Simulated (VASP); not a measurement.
# Which magnetic order does Mn3GeC take?, part 3 of 6

Wanted: the lowest of several collinear orders of Mn3GeC. The start is a cell from a database of measured crystal structures.

VASP 6.6.1, plane waves and PAW; the level of theory is named at each step.

Still holding for the runs below: The magnetic state follows from one typed start and may not be the lowest. The k-mesh is coarse for a metal. A U on the itinerant d states of such a compound is hard to justify; it moves the bands at the Fermi level and favours large moments.

So far. Step 4 (Magnetic order, start order fm, signs ++++++): The largest moment at the end is 4.39 μB, and the moments of the cell sum to 25.87 μB.

## 5. Magnetic order, start order AFM 1, signs +++---

This step: r2SCAN, DFT+U (Mn d 3 eV), spin-polarised, from moments of both signs; plane waves and PAW (Ge, Mn, C) (VASP 6.6.1).

File INCAR:

```
SYSTEM = Mn3GeC
PREC = Normal
ENCUT = 480
EDIFF = 1E-06
NELM = 150
ISMEAR = 0
SIGMA = 0.05
LREAL = .FALSE.
ALGO = Normal
METAGGA = R2SCAN
LASPH = .TRUE.
NBANDS = 49
ISPIN = 2
MAGMOM = 0 0 4 4 4 -4 -4 -4 0 0
LDAU = .TRUE.
LDAUTYPE = 2
LDAUL = -1 2 -1
LDAUU = 0 3 0
LDAUJ = 0 0 0
LDAUPRINT = 1
LMAXMIX = 4
LORBIT = 11
LWAVE = .FALSE.
LCHARG = .TRUE.
KPAR = 2
AMIX = 0.2
BMIX = 1E-04
AMIX_MAG = 0.8
BMIX_MAG = 1E-04
```

File POSCAR:

```
Mn3GeC
1.0
   -3.0117956475      3.0117956475      4.2658297577
    3.0117956475     -3.0117956475      4.2658297577
    3.0117956475      3.0117956475     -4.2658297577
Ge Mn C
2 6 2
Direct
    0.2500000000      0.7500000000      0.5000000000
    0.7500000000      0.2500000000      0.5000000000
    0.7500000000      0.7500000000      0.0000000000
    0.2500000000      0.2500000000      0.0000000000
    0.7759120060      0.7240879940      0.5000000000
    0.2759120060      0.7759120060      0.0518240120
    0.2240879940      0.2759120060      0.5000000000
    0.7240879940      0.2240879940      0.9481759880
    0.5000000000      0.5000000000      0.0000000000
    0.0000000000      0.0000000000      0.0000000000
```

File KPOINTS:

```
Automatic mesh
0
Gamma
5 5 5
0 0 0
```

PAW data sets: Ge, Mn and C (PBE family, release 64).

Started as:

```console
mpirun -np 2 vasp_std
```

What it wrote:

```text
[... set-up lines as in an earlier step ...]
 entering main loop
       N       E                     dE             d eps       ncg     rms          rms(c)
DAV:   1     0.435584413385E+03    0.43558E+03   -0.21301E+04  5292   0.121E+03
DAV:   2    -0.708164206663E+02   -0.50640E+03   -0.48020E+03  5292   0.331E+02
DAV:   3    -0.138155057177E+03   -0.67339E+02   -0.62113E+02  7731   0.144E+02
DAV:   4    -0.143646042353E+03   -0.54910E+01   -0.53460E+01  8504   0.453E+01
DAV:   5    -0.143835296373E+03   -0.18925E+00   -0.18860E+00  8400   0.937E+00    0.304E+01
DAV:   6    -0.124717815249E+03    0.19117E+02   -0.53454E+01  8888   0.890E+01    0.252E+01
DAV:   7    -0.127767637157E+03   -0.30498E+01   -0.12216E+01  9492   0.243E+01    0.192E+01
DAV:   8    -0.128243354231E+03   -0.47572E+00   -0.10692E+00  8704   0.767E+00    0.139E+01
DAV:   9    -0.128280056949E+03   -0.36703E-01   -0.19664E-01  7854   0.413E+00    0.659E+00
DAV:  10    -0.128283855934E+03   -0.37990E-02   -0.70706E-02  7084   0.176E+00    0.103E+00
DAV:  11    -0.128289038787E+03   -0.51829E-02   -0.15003E-02  7894   0.116E+00    0.431E-01
DAV:  12    -0.128290041874E+03   -0.10031E-02   -0.39236E-03  7928   0.443E-01    0.218E-01
DAV:  13    -0.128290100703E+03   -0.58830E-04   -0.15063E-03  7735   0.211E-01    0.107E-01
DAV:  14    -0.128290153625E+03   -0.52922E-04   -0.24249E-04  7639   0.124E-01    0.588E-02
DAV:  15    -0.128290175831E+03   -0.22206E-04   -0.64720E-05  8392   0.518E-02    0.274E-02
DAV:  16    -0.128290174241E+03    0.15904E-05   -0.17869E-05  7501   0.302E-02    0.156E-02
DAV:  17    -0.128290175043E+03   -0.80173E-06   -0.53810E-06  7071   0.161E-02
   1 F= -.12829018E+03 E0= -.12828650E+03  d E =-.734380E-02  mag=     0.0437
```

The job ended after 5.4 min (2 MPI ranks of Intel Xeon Platinum 8375C at 2.90GHz (Ice Lake), shared host; peak memory 0.77 GiB; 11 min of CPU time).

OUTCAR, selected parts (step 5):

```text
 Found     27 irreducible k-points:

   k-points           NKPTS =     27   k-points in BZ     NKDIM =     27   number of bands    NBANDS=     49

   NELECT =      58.0000    total number of electrons

atom =   3  type =  2  l = 2

 onsite density matrix

spin component  1

  0.9196 -0.0051  0.0045 -0.0051  0.0000
 -0.0051  0.9283  0.0035  0.0022 -0.0023
  0.0045  0.0035  0.8618  0.0035 -0.0000
 -0.0051  0.0022  0.0035  0.9283  0.0023
  0.0000 -0.0023 -0.0000  0.0023  0.9232

spin component  2

  0.0200  0.0026  0.0066  0.0026  0.0000
  0.0026  0.0497 -0.0012 -0.0012  0.0003
  0.0066 -0.0012  0.1890 -0.0012 -0.0000
  0.0026 -0.0012 -0.0012  0.0497 -0.0003
  0.0000  0.0003 -0.0000 -0.0003  0.0572

 occupancies and eigenvectors

  o =  0.0192  v =  0.0000  0.0000  0.0000  0.0000  0.0000  0.9909 -0.0909 -0.0399 -0.0909  0.0000      0.0000  0.0000  0.0000  0.0000  0.0000  0.0000  0.0000  0.0000  0.0000  0.0000
  o =  0.0490  v =  0.0000  0.0000  0.0000  0.0000  0.0000 -0.1289 -0.7012 -0.0060 -0.7012  0.0000      0.0000  0.0000  0.0000  0.0000  0.0000  0.0000  0.0000  0.0000  0.0000  0.0000
  o =  0.0509  v =  0.0000  0.0000  0.0000  0.0000  0.0000  0.0000 -0.7054  0.0000  0.7054  0.0688      0.0000  0.0000  0.0000  0.0000  0.0000  0.0000  0.0000  0.0000  0.0000  0.0000
  o =  0.0573  v =  0.0000  0.0000  0.0000  0.0000  0.0000  0.0000  0.0487  0.0000 -0.0487  0.9976      0.0000  0.0000  0.0000  0.0000  0.0000  0.0000  0.0000  0.0000  0.0000  0.0000
  o =  0.1893  v =  0.0000  0.0000  0.0000  0.0000  0.0000 -0.0388  0.0079 -0.9992  0.0079  0.0000      0.0000  0.0000  0.0000  0.0000  0.0000  0.0000  0.0000  0.0000  0.0000  0.0000
  o =  0.8611  v =  0.0859  0.0565 -0.9931  0.0565 -0.0000  0.0000  0.0000  0.0000  0.0000  0.0000      0.0000  0.0000  0.0000  0.0000  0.0000  0.0000  0.0000  0.0000  0.0000  0.0000
  o =  0.9167  v =  0.8977  0.3013  0.1119  0.3013 -0.0000  0.0000  0.0000  0.0000  0.0000  0.0000      0.0000  0.0000  0.0000  0.0000  0.0000  0.0000  0.0000  0.0000  0.0000  0.0000
  o =  0.9211  v = -0.0000 -0.3833 -0.0000  0.3833 -0.8403  0.0000  0.0000  0.0000  0.0000  0.0000      0.0000  0.0000  0.0000  0.0000  0.0000  0.0000  0.0000  0.0000  0.0000  0.0000
  o =  0.9282  v = -0.0000 -0.5942  0.0000  0.5942  0.5421  0.0000  0.0000  0.0000  0.0000  0.0000      0.0000  0.0000  0.0000  0.0000  0.0000  0.0000  0.0000  0.0000  0.0000  0.0000
  o =  0.9341  v =  0.4321 -0.6372 -0.0351 -0.6372 -0.0000  0.0000  0.0000  0.0000  0.0000  0.0000      0.0000  0.0000  0.0000  0.0000  0.0000  0.0000  0.0000  0.0000  0.0000  0.0000

atom =   4  type =  2  l = 2

 onsite density matrix

spin component  1

  0.9196  0.0051  0.0045  0.0051  0.0000
  0.0051  0.9283 -0.0035  0.0022  0.0023
  0.0045 -0.0035  0.8618 -0.0035  0.0000
  0.0051  0.0022 -0.0035  0.9283 -0.0023
  0.0000  0.0023  0.0000 -0.0023  0.9232

spin component  2

  0.0200 -0.0026  0.0066 -0.0026 -0.0000
 -0.0026  0.0497  0.0012 -0.0012 -0.0003
  0.0066  0.0012  0.1890  0.0012  0.0000
 -0.0026 -0.0012  0.0012  0.0497  0.0003
 -0.0000 -0.0003  0.0000  0.0003  0.0572

 occupancies and eigenvectors

  o =  0.0192  v =  0.0000  0.0000  0.0000  0.0000  0.0000  0.9909  0.0909 -0.0399  0.0909  0.0000      0.0000  0.0000  0.0000  0.0000  0.0000  0.0000  0.0000  0.0000  0.0000  0.0000
  o =  0.0490  v =  0.0000  0.0000  0.0000  0.0000  0.0000  0.1289 -0.7012  0.0060 -0.7012 -0.0000      0.0000  0.0000  0.0000  0.0000  0.0000  0.0000  0.0000  0.0000  0.0000  0.0000
  o =  0.0509  v =  0.0000  0.0000  0.0000  0.0000  0.0000 -0.0000 -0.7054 -0.0000  0.7054 -0.0688      0.0000  0.0000  0.0000  0.0000  0.0000  0.0000  0.0000  0.0000  0.0000  0.0000
  o =  0.0573  v =  0.0000  0.0000  0.0000  0.0000  0.0000  0.0000 -0.0487 -0.0000  0.0487  0.9976      0.0000  0.0000  0.0000  0.0000  0.0000  0.0000  0.0000  0.0000  0.0000  0.0000
  o =  0.1893  v =  0.0000  0.0000  0.0000  0.0000  0.0000 -0.0388 -0.0079 -0.9992 -0.0079 -0.0000      0.0000  0.0000  0.0000  0.0000  0.0000  0.0000  0.0000  0.0000  0.0000  0.0000
  o =  0.8611  v =  0.0859 -0.0565 -0.9931 -0.0565  0.0000  0.0000  0.0000  0.0000  0.0000  0.0000      0.0000  0.0000  0.0000  0.0000  0.0000  0.0000  0.0000  0.0000  0.0000  0.0000
  o =  0.9167  v =  0.8977 -0.3013  0.1119 -0.3013 -0.0000  0.0000  0.0000  0.0000  0.0000  0.0000      0.0000  0.0000  0.0000  0.0000  0.0000  0.0000  0.0000  0.0000  0.0000  0.0000
  o =  0.9211  v =  0.0000  0.3833  0.0000 -0.3833 -0.8403  0.0000  0.0000  0.0000  0.0000  0.0000      0.0000  0.0000  0.0000  0.0000  0.0000  0.0000  0.0000  0.0000  0.0000  0.0000
  o =  0.9282  v = -0.0000 -0.5942 -0.0000  0.5942 -0.5421  0.0000  0.0000  0.0000  0.0000  0.0000      0.0000  0.0000  0.0000  0.0000  0.0000  0.0000  0.0000  0.0000  0.0000  0.0000
  o =  0.9341  v = -0.4321 -0.6372  0.0351 -0.6372  0.0000  0.0000  0.0000  0.0000  0.0000  0.0000      0.0000  0.0000  0.0000  0.0000  0.0000  0.0000  0.0000  0.0000  0.0000  0.0000

atom =   5  type =  2  l = 2

 onsite density matrix

spin component  1

  0.8706  0.0000  0.0364  0.0000  0.0000
  0.0000  0.9281  0.0000  0.0071  0.0000
  0.0364  0.0000  0.8962  0.0000 -0.0000
  0.0000  0.0071  0.0000  0.9281  0.0000
  0.0000  0.0000 -0.0000  0.0000  0.9191

spin component  2

  0.1510  0.0000 -0.0629  0.0000  0.0000
  0.0000  0.0547  0.0000 -0.0038  0.0000
 -0.0629  0.0000  0.0540  0.0000 -0.0000
[...]
o =  0.0512  v = -0.0000 -0.6997  0.0000  0.7144 -0.0000  0.0000  0.0000  0.0000  0.0000  0.0000      0.0000  0.0000  0.0000  0.0000  0.0000  0.0000  0.0000  0.0000  0.0000  0.0000
  o =  0.0516  v =  0.0456 -0.0000 -0.0804  0.0000  0.9957  0.0000  0.0000  0.0000  0.0000  0.0000      0.0000  0.0000  0.0000  0.0000  0.0000  0.0000  0.0000  0.0000  0.0000  0.0000
  o =  0.0588  v =  0.0000 -0.7144 -0.0000 -0.6997  0.0000  0.0000  0.0000  0.0000  0.0000  0.0000      0.0000  0.0000  0.0000  0.0000  0.0000  0.0000  0.0000  0.0000  0.0000  0.0000
  o =  0.1849  v = -0.8363 -0.0000 -0.5482 -0.0000 -0.0059  0.0000  0.0000  0.0000  0.0000  0.0000      0.0000  0.0000  0.0000  0.0000  0.0000  0.0000  0.0000  0.0000  0.0000  0.0000
  o =  0.8624  v =  0.0000  0.0000  0.0000  0.0000  0.0000  0.8874  0.0000  0.4551  0.0000  0.0737      0.0000  0.0000  0.0000  0.0000  0.0000  0.0000  0.0000  0.0000  0.0000  0.0000
  o =  0.9157  v =  0.0000  0.0000  0.0000  0.0000  0.0000 -0.3742  0.0000  0.8044  0.0000 -0.4614      0.0000  0.0000  0.0000  0.0000  0.0000  0.0000  0.0000  0.0000  0.0000  0.0000
  o =  0.9196  v =  0.0000  0.0000  0.0000  0.0000  0.0000  0.0000  0.9785 -0.0000  0.2063  0.0000      0.0000  0.0000  0.0000  0.0000  0.0000  0.0000  0.0000  0.0000  0.0000  0.0000
  o =  0.9278  v =  0.0000  0.0000  0.0000  0.0000  0.0000  0.0000  0.2063 -0.0000 -0.9785  0.0000      0.0000  0.0000  0.0000  0.0000  0.0000  0.0000  0.0000  0.0000  0.0000  0.0000
  o =  0.9329  v =  0.0000  0.0000  0.0000  0.0000  0.0000 -0.2692  0.0000  0.3819 -0.0000  0.8841      0.0000  0.0000  0.0000  0.0000  0.0000  0.0000  0.0000  0.0000  0.0000  0.0000

 E-fermi :   4.8992

 spin component 1
 k-point     1 :       0.0000    0.0000    0.0000
  band No.  band energies     occupation
    ...
     24       1.7383      1.00000
     25       1.7799      1.00000
     26       2.2374      1.00000
     27       2.4938      1.00000
     28       2.6956      1.00000
     29       5.1659      0.00000
     30       5.4722      0.00000
     31       5.5802      0.00000
     32       5.7366      0.00000
     33       6.4172      0.00000
    ...

 k-point     2 :       0.2000   -0.0000    0.0000
  band No.  band energies     occupation
    ...
     25       2.3048      1.00000
     26       2.6712      1.00000
     27       2.9602      1.00000
     28       3.6222      1.00000
     29       4.4485      1.00000
     30       5.1526      0.00000
     31       5.3545      0.00000
     32       6.0739      0.00000
     33       6.6027      0.00000
     34       7.0034      0.00000
    ...

 k-point     3 :       0.4000   -0.0000    0.0000
  band No.  band energies     occupation
    ...
     25       2.6435      1.00000
     26       2.8072      1.00000
     27       3.3025      1.00000
     28       3.7723      1.00000
     29       4.4165      1.00000
     30       5.0108      0.00080
     31       5.8794      0.00000
     32       6.6329      0.00000
     33       7.1029      0.00000
     34       7.2253      0.00000
    ...

 k-point     4 :       0.2000    0.2000    0.0000
  band No.  band energies     occupation
    ...
     25       2.5676      1.00000
     26       2.9323      1.00000
     27       3.1775      1.00000
     28       3.4076      1.00000
     29       4.4999      1.00000
     30       5.3483      0.00000
     31       5.4835      0.00000
     32       6.5976      0.00000
     33       6.8453      0.00000
     34       7.2324      0.00000
    ...

  Total       -4.1323405     -4.1323405     -2.1647187     -0.9751895      0.0000000      0.0000000
  in kB      -42.7752118    -42.7752118    -22.4077127    -10.0945068      0.0000000      0.0000000
  external PRESSURE =     -35.9860454 kB  Pullay stress =       0.0000000 kB

 POSITION                                       TOTAL-FORCE (eV/Angst)
 -----------------------------------------------------------------------------------
      3.01180     -0.00000      2.13291        -0.062868      0.062868     -0.003044
     -0.00000      3.01180      2.13291        -0.062868      0.062868      0.003044
      0.00000      0.00000      6.39874         0.027093     -0.027093     -0.000000
      0.00000      0.00000      2.13291         0.027093     -0.027093     -0.000000
      1.34981      1.66198      4.26583         0.172734     -0.172734      0.000000
      1.66198     -1.34981      4.26583         0.005237     -0.039983     -0.000000
      1.66198      1.34981      0.00000        -0.069175      0.069175      0.000000
      1.34981      4.36161      0.00000         0.039983     -0.005237      0.000000
      0.00000      0.00000      4.26583        -0.061100      0.016129     -0.000000
      0.00000      0.00000      0.00000        -0.016129      0.061100      0.000000
 -----------------------------------------------------------------------------------
    total drift:                               -0.000786      0.000786      0.000000

  FREE ENERGIE OF THE ION-ELECTRON SYSTEM (eV)
  ---------------------------------------------------
  free  energy   TOTEN  =      -128.2901750425 eV

  energy  without entropy=     -128.2828312401  energy(sigma->0) =     -128.28650314

 total charge
# of ion       s       p       d       tot
------------------------------------------
    1        1.176   1.152   0.032   2.359
    2        1.176   1.152   0.032   2.359
    3        0.280   0.302   4.908   5.490
    4        0.280   0.302   4.908   5.490
    5        0.287   0.304   4.894   5.485
    6        0.281   0.303   4.908   5.492
    7        0.286   0.304   4.896   5.486
    8        0.281   0.303   4.908   5.492
    9        0.875   1.497   0.000   2.372
   10        0.875   1.497   0.000   2.372
--------------------------------------------------
tot          5.795   7.116  29.485  42.396

 magnetization (x)
# of ion       s       p       d       tot
------------------------------------------
    1        0.002   0.001  -0.000   0.003
    2        0.002   0.001  -0.000   0.003
    3        0.065   0.037   4.187   4.289
    4        0.065   0.037   4.187   4.289
    5        0.068   0.047   4.163   4.278
    6       -0.064  -0.036  -4.182  -4.282
    7       -0.069  -0.048  -4.152  -4.269
    8       -0.064  -0.036  -4.182  -4.282
    9       -0.000   0.003   0.000   0.003
   10       -0.000   0.003   0.000   0.003
--------------------------------------------------
tot          0.004   0.008   0.022   0.035

[... 7 parts as in an earlier step ...]

[... 10 further parts left out ...]
```

Numbers from this step:

```yaml
free_energy_toten: -128.2902 eV
energy_at_zero_smearing: -128.2865 eV
fermi_energy: 4.899 eV
moment_of_the_cell_from_the_last_line_of_the_log: 0.0437 μB
```

Spin moment in the PAW sphere by atom:

```
atom  spin moment in the PAW sphere (μB)
 Ge1                                0.00
 Ge2                                0.00
 Mn3                                4.29
 Mn4                                4.29
 Mn5                                4.28
 Mn6                               -4.28
 Mn7                               -4.27
 Mn8                               -4.28
  C9                                0.00
 C10                                0.00
```

Force by atom:

```
atom  x (eV/Å)  y (eV/Å)  z (eV/Å)   size
 Ge1    -0.063     0.063    -0.003  0.089
 Ge2    -0.063     0.063     0.003  0.089
 Mn3     0.027    -0.027     0.000  0.038
 Mn4     0.027    -0.027     0.000  0.038
 Mn5     0.173    -0.173     0.000  0.244
 Mn6     0.005    -0.040     0.000  0.040
 Mn7    -0.069     0.069     0.000  0.098
 Mn8     0.040    -0.005     0.000  0.040
  C9    -0.061     0.016     0.000  0.063
 C10    -0.016     0.061     0.000  0.063
```

Spin density in the ac plane of the conventional cell at fractional y = 0.000, with atoms of Ge and Mn and C within 0.2 Å of it.

Ten even steps from '0' (-0.2 e/Å³) to '9' (5.0 e/Å³), each cell a mean:
```
00000000000000000
00000000000000000
00000000000000000
10000000000000000
42000000000000014
95100000000000028
84100000000000026
21000000000000012
00000000000000000
00000000000000000
00000000000000000
00000000000000000
00000000000000000
00000000000000000
00000000000000000
10000000000000000
42000000000000014
95100000000000028
84100000000000026
21000000000000002
00000000000000000
00000000000000000
00000000000000000
00000000000000000
```
Columns run along a (6.0 Å), rows up along c (8.5 Å), edges of the conventional cell, whose origin can differ from the input's. Atoms in or near the plane, at fractional coordinates: Ge at (0.50, 0.25), Ge at (0.50, 0.75), Mn at (0.00, 0.75), Mn at (0.00, 0.25), C at (0.00, 0.50), C at (0.00, 0.00).

Valence density in the ac plane of the conventional cell at fractional y = 0.000, with atoms of Ge and Mn and C within 0.2 Å of it. It is the smooth field of the valence electrons, not physical close to the nuclei.

Ten steps, logarithmic in the rise over the least value, from '0' (-0.1 e/Å³) to '9' (5.6 e/Å³), each cell a mean:
```
76543322222333467
65433333333333456
54433333433333345
54333344444333345
87433344344433358
98533443024433479
98533444234433469
76433344444433356
54333334444333345
55433333333333345
76543333333333456
77543322222333567
76543332222333467
65433333333333456
54433333443333345
54333344444333345
87433344344433358
98533443024433479
98533444234433469
76433344444433356
54333334444333345
55433333333333345
76543333333333456
77543322222333567
```
Columns run along a (6.0 Å), rows up along c (8.5 Å), edges of the conventional cell, whose origin can differ from the input's. Atoms in or near the plane, at fractional coordinates: Ge at (0.50, 0.25), Ge at (0.50, 0.75), Mn at (0.00, 0.75), Mn at (0.00, 0.25), C at (0.00, 0.50), C at (0.00, 0.00).

The largest moment at the end is 4.29 μB, and the moments of the cell sum to 0.04 μB.

[end of part 3 of 6]

[Lines on the potential files, build, host, timing and source positions are cut from VASP's logs without a mark.]

[Logs are printed without paths, hosts, clocks, repeated set-up lines and the standing remarks that a program may print on its own settings, such as how far it seeks lower states.]

[Hosts, paths, dates, database ids (printed as entryN), source tags and the programs' standing remarks are cut or masked in the printed files.]

[In band tables of VASP the shares of atoms and orbitals are scaled to a sum of 1 inside the atoms' spheres.]

[Runs that stopped without an error message from VASP are left out.]
